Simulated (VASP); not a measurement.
A run of VASP 6.6.1:

Contents of INCAR:

```
SYSTEM = BeGeP2
  ALGO = Fast
  EDIFF = 1E-6
  ENCUT = 520
  GGA = PE
  ISIF = 2
  ISMEAR = 0
  LASPH = .TRUE.
  LCHARG = .TRUE.
  LELF = .TRUE.
  LREAL = .FALSE.
  LVHAR = .TRUE.
  LWAVE = .FALSE.
  NBANDS = 36
  NELM = 100
  PREC = Accurate
  SIGMA = 0.1
```

File KPOINTS:

```
k-points
0
G
  6 6 6
  0 0 0
```

POSCAR

```
BeGeP2
1.0
   -2.5911228650      2.5911228650      5.2010449400
    2.5911228650     -2.5911228650      5.2010449400
    2.5911228650      2.5911228650     -5.2010449400
Be Ge P
2 2 4
Direct
    0.5000000000      0.5000000000      0.0000000000
    0.2500000000      0.7500000000      0.5000000000
    0.0000000000      0.0000000000      0.0000000000
    0.7500000000      0.2500000000      0.5000000000
    0.1504103100      0.1250000000      0.5254103100
    0.5995896900      0.6250000000      0.4745896900
    0.3750000000      0.8495896900      0.9745896900
    0.8750000000      0.4004103100      0.0254103100
```

Potentials or basis: VASP PAW PBE potentials, release 64 (Be, Ge_d, P).

Launch:

```bash
$ cat potpaw_PBE.64/Be/POTCAR potpaw_PBE.64/Ge_d/POTCAR potpaw_PBE.64/P/POTCAR > POTCAR
$ mpirun -np 1 vasp_std > vasp.out
```

Hardware: 1 thread of Intel(R) Xeon(R) 6975P-C (Granite Rapids), with other jobs on the host.

Q: How long does it take, and how much memory?

A: Run time: 2.1 min on 1 thread of Intel(R) Xeon(R) 6975P-C (Granite Rapids), on a shared host, peak memory 0.37 GiB. Counts: scf iterations 15, k points 30.
